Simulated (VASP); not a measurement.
# VOs (P-6m2) in VASP: a series of runs

VOs is run at these levels: PBEsol; tasks: single point.

Everything below comes from runs of VASP 6.6.1. Logs are shortened: lines on timing, memory, paths and dates and some standing lists are left out, and cuts for length are marked.

**1. The cell of the first run**

Symmetry: P-6m2, No. 187, hexagonal system. The conventional cell has a = 2.763 Å, b = 2.763 Å, c = 4.258 Å, α = 90.00°, β = 90.00°, γ = 120.00°. Within 3.5 Å of V (site symmetry -6m2) lie 6 Os at 2.66 Å and 6 V at 2.76 Å. Within 3.5 Å of Os (site symmetry -6m2) lie 6 V at 2.66 Å and 6 Os at 2.76 Å.

**2. Single point, PBEsol, collinear spin, ferromagnetic start**

Contents of INCAR:

```
PREC     = Accurate       # precision mode
ENCUT    = 520            # plane-wave cutoff, eV
EDIFF    = 1E-6           # SCF threshold, eV
ISMEAR   = -1             # smearing method
SIGMA    = 0.1            # smearing width, eV
LREAL    = False          # projectors in reciprocal space
LASPH    = True           # aspherical terms in the spheres
NELM     = 150            # most SCF steps
ALGO     = Normal         # electronic algorithm
ISIF     = 2              # what is computed and relaxed
LWAVE    = False          # write WAVECAR
LCHARG   = False          # write CHGCAR
ISPIN    = 2              # spin polarisation
MAGMOM   = 2 0            # initial moments
LORBIT   = 11             # projections on sites
LMAXMIX  = 4              # l up to which the mixer works
GGA      = PS             # functional
NBANDS   = 22             # bands
```

Contents of KPOINTS:

```
regular mesh
0
Gamma
  3 3 2
```

Contents of POSCAR:

```
VOs
1.0
    2.7634120100      0.0000000000      0.0000000000
   -1.3817060000      2.3931850000      0.0000000000
    0.0000000000      0.0000000000      4.2580210000
V Os
1 1
Direct
    0.6666666667      0.3333333333      0.0000000000
    0.0000000000      0.0000000000      0.5000000000
```

Potentials or basis: VASP PAW PBE potentials, release 64 (V_sv, Os).

Command:

```console
$ cat potpaw_PBE.64/V_sv/POTCAR potpaw_PBE.64/Os/POTCAR > POTCAR
$ mpirun -np 1 vasp_std > vasp.out
```

OUTCAR:

```text
PREC = Accurate
   ENCUT = 520
   EDIFF = 1E-6
   ISMEAR = -1
   LREAL = False
   LASPH = True
   NELM = 150
   ISIF = 2
   ISPIN = 2
   LORBIT = 11
   GGA = PS

 ion  position               nearest neighbor table
   1  0.667  0.333  0.000-   2 2.66   2 2.66   2 2.66   2 2.66   2 2.66   2 2.66
   2  0.000  0.000  0.500-   1 2.66   1 2.66   1 2.66   1 2.66   1 2.66   1 2.66

  LATTYP: Found a hexagonal cell.
 ALAT       =     2.7634120100
 C/A-ratio  =     1.5408563705

  Lattice vectors:

 A1 = (   2.7634120100,   0.0000000000,   0.0000000000)
 A2 = (  -1.3817060000,   2.3931850000,   0.0000000000)
 A3 = (   0.0000000000,   0.0000000000,   4.2580210000)

Analysis of symmetry for initial positions (statically):
=====================================================================
 Subroutine PRICEL returns:
 Original cell was already a primitive cell.

 Routine SETGRP: Setting up the symmetry group for a
 hexagonal supercell.

 Subroutine GETGRP returns: Found 12 space group operations
 (whereof 12 operations were pure point group operations)
 out of a pool of 24 trial point group operations.

The static configuration has the point symmetry D_3h.

Analysis of symmetry for dynamics (positions and initial velocities):
=====================================================================
 Subroutine PRICEL returns:
 Original cell was already a primitive cell.

 Routine SETGRP: Setting up the symmetry group for a
 hexagonal supercell.

 Subroutine GETGRP returns: Found 12 space group operations
 (whereof 12 operations were pure point group operations)
 out of a pool of 24 trial point group operations.

The dynamic configuration has the point symmetry D_3h.

Analysis of structural, dynamic, and magnetic symmetry:
=====================================================================
 Subroutine PRICEL returns:
 Original cell was already a primitive cell.

 Routine SETGRP: Setting up the symmetry group for a
 hexagonal supercell.

 Subroutine GETGRP returns: Found 12 space group operations
 (whereof 12 operations were pure point group operations)
 out of a pool of 24 trial point group operations.

The overall configuration has the point symmetry D_3h.

 Subroutine INISYM returns: Found 12 space group operations
 (whereof 12 operations are pure point group operations),
 and found     1 'primitive' translations

----------------------------------------------------------------------------------------

                                     Primitive cell

  volume of cell :      28.1598

  direct lattice vectors                    reciprocal lattice vectors
     2.763412010  0.000000000  0.000000000     0.361871482  0.208926597  0.000000000
    -1.381706000  2.393185000  0.000000000     0.000000000  0.417853196  0.000000000
     0.000000000  0.000000000  4.258021000     0.000000000  0.000000000  0.234850885

  length of vectors
     2.763412010  2.763412006  4.258021000     0.417853195  0.417853196  0.234850885

  position of ions in fractional coordinates (direct lattice)
     0.666666667  0.333333333  0.000000000
     0.000000000  0.000000000  0.500000000

  ion indices of the primitive-cell ions
   primitive index   ion index
                 1           1
                 2           2

----------------------------------------------------------------------------------------

 KPOINTS: regular mesh

Automatic generation of k-mesh.
 Grid dimensions read from file:
 generate k-points for:    3    3    2

 Generating k-lattice:

  Cartesian coordinates                     Fractional coordinates (reciprocal lattice)
     0.120623827  0.069642199  0.000000000     0.333333333 -0.000000000  0.000000000
     0.000000000  0.139284399  0.000000000     0.000000000  0.333333333  0.000000000
     0.000000000  0.000000000  0.117425442     0.000000000  0.000000000  0.500000000

  Length of vectors
     0.139284398  0.139284399  0.117425442

  Shift w.r.t. Gamma in fractional coordinates (k-lattice)
     0.000000000  0.000000000  0.000000000

 Subroutine IBZKPT returns following result:
 ===========================================

 Found      6 irreducible k-points:

 Following reciprocal coordinates:
            Coordinates               Weight
  0.000000  0.000000  0.000000      1.000000
  0.333333  0.000000  0.000000      6.000000
  0.333333  0.333333  0.000000      2.000000
  0.000000  0.000000  0.500000      1.000000
  0.333333  0.000000  0.500000      6.000000
  0.333333  0.333333  0.500000      2.000000
   k-points           NKPTS =      6   k-points in BZ     NKDIM =      6   number of bands    NBANDS=     22
   number of dos      NEDOS =    301   number of ions     NIONS =      2
   total plane-waves  NPLWV =  18432
   dimension x,y,z NGX =    24 NGY =   24 NGZ =   32
   dimension x,y,z NGXF=    48 NGYF=   48 NGZF=   64
   ions per type =               1   1
   NGX,Y,Z   is equivalent  to a cutoff of  14.44, 14.44, 12.49 a.u.
   NGXF,Y,Z  is equivalent  to a cutoff of  28.88, 28.88, 24.99 a.u.
 SYSTEM =  unknown system
   PREC   = accura    normal or accurate (medium, high low for compatibility)
   ISTART =      0    job   : 0-new  1-cont  2-samecut
   ICHARG =      2    charge: 1-file 2-atom 10-const
   ISPIN  =      2    spin polarized calculation?
   LNONCOLLINEAR =      F non collinear calculations
   LSORBIT =      F    spin-orbit coupling
   LASPH  =      T    aspherical Exc in radial PAW
   ENCUT  =  520.0 eV  38.22 Ry    6.18 a.u.   5.14  5.14  7.92*2*pi/ulx,y,z
   NELM   =    150;   NELMIN=  2; NELMDL= -5     # of ELM steps
   EDIFF  = 0.1E-05   stopping-criterion for ELM
   LREAL  =      F    real-space projection
   EDIFFG = 0.1E-04   stopping-criterion for IOM
   NSW    =      0    number of steps for IOM
   IBRION =     -1    ionic relax: 0-MD 1-quasi-New 2-CG
   NFREE  =      0    steps in history (QN), initial steepest desc. (CG)
   ISIF   =      2    stress and relaxation
   ISYM   =      2    0-nonsym 1-usesym 2-fastsym
   POTIM  = 0.5000    time-step for ionic-motion
   TEBEG  =    0.0;   TEEND  =   0.0 temperature during run
   PSTRESS=    0.0 pullay stress
   NELECT =      21.0000    total number of electrons
   NUPDOWN=      -1.0000    fix difference up-down
   EMIN   =  10.00;   EMAX   =-10.00  energy-range for DOS
   EFERMI =   0.00;   METHOD = LEGACY
   ISMEAR =    -1;   SIGMA  =   0.10  broadening in eV -4-tet -1-fermi 0-gaus
   EFERMI_NEDOS =   21; number of points for ismear=-14 and -15
   IALGO  =     38    algorithm
   IMIX   =      4    mixing-type and parameters
     AMIX     =   0.40;   BMIX     =  1.00
     AMIX_MAG =   1.60;   BMIX_MAG =  1.00
  volume/ion in A,a.u.               =      14.08        95.02
  Fermi-wavevector in a.u.,A,eV,Ry     =   1.484584  2.805456 29.987088  2.203989
  Thomas-Fermi vector in A             =   2.598102
   LORBIT       =     11    0 simple, 1 ext, 2 COOP (PROOUT), +10 PAW based schemes
   GGA     = PS    functional components
   LHFCALC =     F    Hartree Fock is set to
   AEXX    =    0.0000 exact exchange contribution
   IVDW    =     0    specifies the selected vdW correction
   LEPSILON=     F    determine dielectric tensor
   LRPA    =     F    only Hartree local field effects (RPA)
 spin polarized calculation
  energy-cutoff  :      520.00
  volume of cell :       28.16
 maximum number of plane-waves:       760
 NGX is ok and might be reduce to    24
   NGX = 11   NGY = 11   NGZ = 15

 number of electron      20.9999997 magnetization       0.0043781

 number of electron      20.9999997 magnetization      -0.0225873

 Free energy of the ion-electron system (eV)
  ---------------------------------------------------
  ext. energy  EPLUGINS =         0.00000000
  ---------------------------------------------------
  free energy    TOTEN  =       -21.21956818 eV

  energy without entropy =      -21.08523685  energy(sigma->0) =      -21.15240252

 E-fermi :   9.0872     XC(G=0): -13.4661

 val. band max:        8.9807035472   @ k =   0.0000   0.0000   0.0000
 cond. band min:       9.1914656816   @ k =   0.3333   0.0000   0.5000
 fundamental gap:      0.2107621343
 Fermi energy:         9.0872263538

 spin component 1

 k-point     1 :       0.0000    0.0000    0.0000
  band No.  band energies     occupation
      1     -54.6601      1.00000
      2     -28.5663      1.00000
      3     -28.3617      1.00000
      4     -28.3617      1.00000
      5       0.0388      1.00000
      6       3.6859      1.00000
[... 14 lines left out ...]
     21      30.7310      0.00000
     22      30.7310      0.00000
[... 101 lines left out ...]
 k-point     6 :       0.3333    0.3333    0.5000
  band No.  band energies     occupation
      1     -54.5650      1.00000
      2     -28.7168      1.00000
      3     -28.7125      1.00000
      4     -28.4890      1.00000
      5       5.2271      1.00000
      6       5.4488      1.00000
[... 14 lines left out ...]
     21      29.4205      0.00000
     22      29.7118      0.00000
 Fermi energy:         9.0872263538

 spin component 2

 k-point     1 :       0.0000    0.0000    0.0000
  band No.  band energies     occupation
      1     -54.6748      1.00000
      2     -28.5834      1.00000
      3     -28.3752      1.00000
      4     -28.3752      1.00000
      5       0.0337      1.00000
      6       3.6796      1.00000
[... 14 lines left out ...]
     21      30.7212      0.00000
     22      30.7212      0.00000
[... 102 lines left out ...]
  band No.  band energies     occupation
      1     -54.5797      1.00000
      2     -28.7304      1.00000
      3     -28.7260      1.00000
      4     -28.5060      1.00000
      5       5.2217      1.00000
      6       5.4438      1.00000
[... 14 lines left out ...]
     21      29.4128      0.00000
     22      29.7043      0.00000

------------------------ aborting loop because EDIFF is reached ----------------------------------------

  FORCE on cell =-STRESS in cart. coord.  units (eV):
  Direction    XX          YY          ZZ          XY          YZ          ZX
  --------------------------------------------------------------------------------------
  -------------------------------------------------------------------------------------
  Total       -0.6820241     -0.6820241     -0.2862427     -0.0000000      0.0000000      0.0000000
  in kB      -38.8043684    -38.8043683    -16.2860343     -0.0000001      0.0000000      0.0000000
  external PRESSURE =     -31.2982570 kB  Pullay stress =       0.0000000 kB

 VOLUME and BASIS-vectors are now :
 -----------------------------------------------------------------------------
  energy-cutoff  :      520.00
  volume of cell :       28.16
      direct lattice vectors                 reciprocal lattice vectors
     2.763412010  0.000000000  0.000000000     0.361871482  0.208926597  0.000000000
    -1.381706000  2.393185000  0.000000000     0.000000000  0.417853196  0.000000000
     0.000000000  0.000000000  4.258021000     0.000000000  0.000000000  0.234850885

 POSITION                                       TOTAL-FORCE (eV/Angst)
 -----------------------------------------------------------------------------------
      1.38171      0.79773      0.00000         0.000000      0.000000      0.000000
      0.00000      0.00000      2.12901        -0.000000     -0.000000      0.000000
 -----------------------------------------------------------------------------------
    total drift:                               -0.000000      0.000000      0.000000

  FREE ENERGIE OF THE ION-ELECTRON SYSTEM (eV)
  ---------------------------------------------------
  free  energy   TOTEN  =       -21.2195681784 eV

  energy  without entropy=      -21.0852368543  energy(sigma->0) =      -21.15240252

 total charge

# of ion       s       p       d       tot
------------------------------------------
    1        2.310   6.234   3.069  11.613
    2        0.698   0.732   5.974   7.404
--------------------------------------------------
tot          3.007   6.967   9.043  19.017

 magnetization (x)

# of ion       s       p       d       tot
------------------------------------------
    1       -0.000  -0.001  -0.015  -0.017
    2        0.000  -0.001  -0.001  -0.002
--------------------------------------------------
tot         -0.000  -0.003  -0.015  -0.018
```

Wall time 21 s (1 thread of Intel Xeon Platinum 8488C (Sapphire Rapids), shared host); peak memory 0.15 GiB.

Results:

| Property | Result |
| --- | --- |
| Free energy | -21.2196 eV |
| Pressure | -3.1 GPa |
| Net moment | -0.02 μB per cell |
| Valence electrons inside the program's atomic spheres | V 11.61; Os 7.40 |

Stress tensor (GPa, compression positive):
```
-3.88  0.00  0.00
 0.00 -3.88  0.00
 0.00  0.00 -1.63
```

Caveat: the k points lie up to 0.88 Å⁻¹ apart; the PAW data sets were made with another functional, which shifts forces and pressure a little; spin-orbit coupling is left out, which moves the levels of the heavy elements.

**3. Single point, PBEsol, collinear spin, ferromagnetic start**

Contents of INCAR:

```
PREC = Accurate
ENCUT = 520
EDIFF = 1E-6
ISMEAR = -1
SIGMA = 0.1
LREAL = F
LASPH = T
NELM = 150
ALGO = Normal
ISIF = 2
LWAVE = F
LCHARG = F
ISPIN = 2
MAGMOM = 2 0
LORBIT = 11
LMAXMIX = 4
GGA = PS
NBANDS = 22
```

Contents of KPOINTS:

```
regular mesh
0
Gamma
  4 4 3
```

POSCAR is that of step 2.

Potentials or basis: VASP PAW PBE potentials, release 64 (V_sv, Os).

Command:

```console
$ cat potpaw_PBE.64/V_sv/POTCAR potpaw_PBE.64/Os/POTCAR > POTCAR
$ mpirun -np 1 vasp_std > vasp.out
```

It took 18 s on 1 thread of Intel Xeon Platinum 8488C (Sapphire Rapids), shared host; peak memory 0.16 GiB.

Results (log left out):

| Quantity | Value |
| --- | --- |
| Free energy | -21.8379 eV |
| Pressure | -7.5 GPa |
| Net moment | 1.34 μB per cell |
| Site moments | V +1.01; Os +0.15 μB |
| Valence electrons inside the program's atomic spheres | V 11.62; Os 7.39 |

Stress tensor (GPa, compression positive):
```
 -4.19   0.00   0.00
  0.00  -4.19   0.00
  0.00   0.00 -14.06
```

Levels at points of the mesh, in eV from the Fermi level:
Spin up:
```
           k point  band 9  band 10  band 11  band 12  band 13  band 14
(0.00, 0.00, 0.00)   -0.57    -0.20    -0.20    -0.01    -0.01     0.95
(0.50, 0.00, 0.00)   -1.80    -0.58    -0.08     2.35     2.89     3.11
```
Spin down:
```
           k point  band 7  band 8  band 9  band 10  band 11  band 12
(0.00, 0.00, 0.00)   -1.88   -1.88    0.10     0.10     0.16     0.92
(0.50, 0.00, 0.00)   -3.66   -1.48   -1.30     0.01     0.64     2.84
```

Caveat: the k points lie up to 0.66 Å⁻¹ apart; the PAW data sets were made with another functional, which shifts forces and pressure a little; spin-orbit coupling is left out, which moves the levels of the heavy elements.
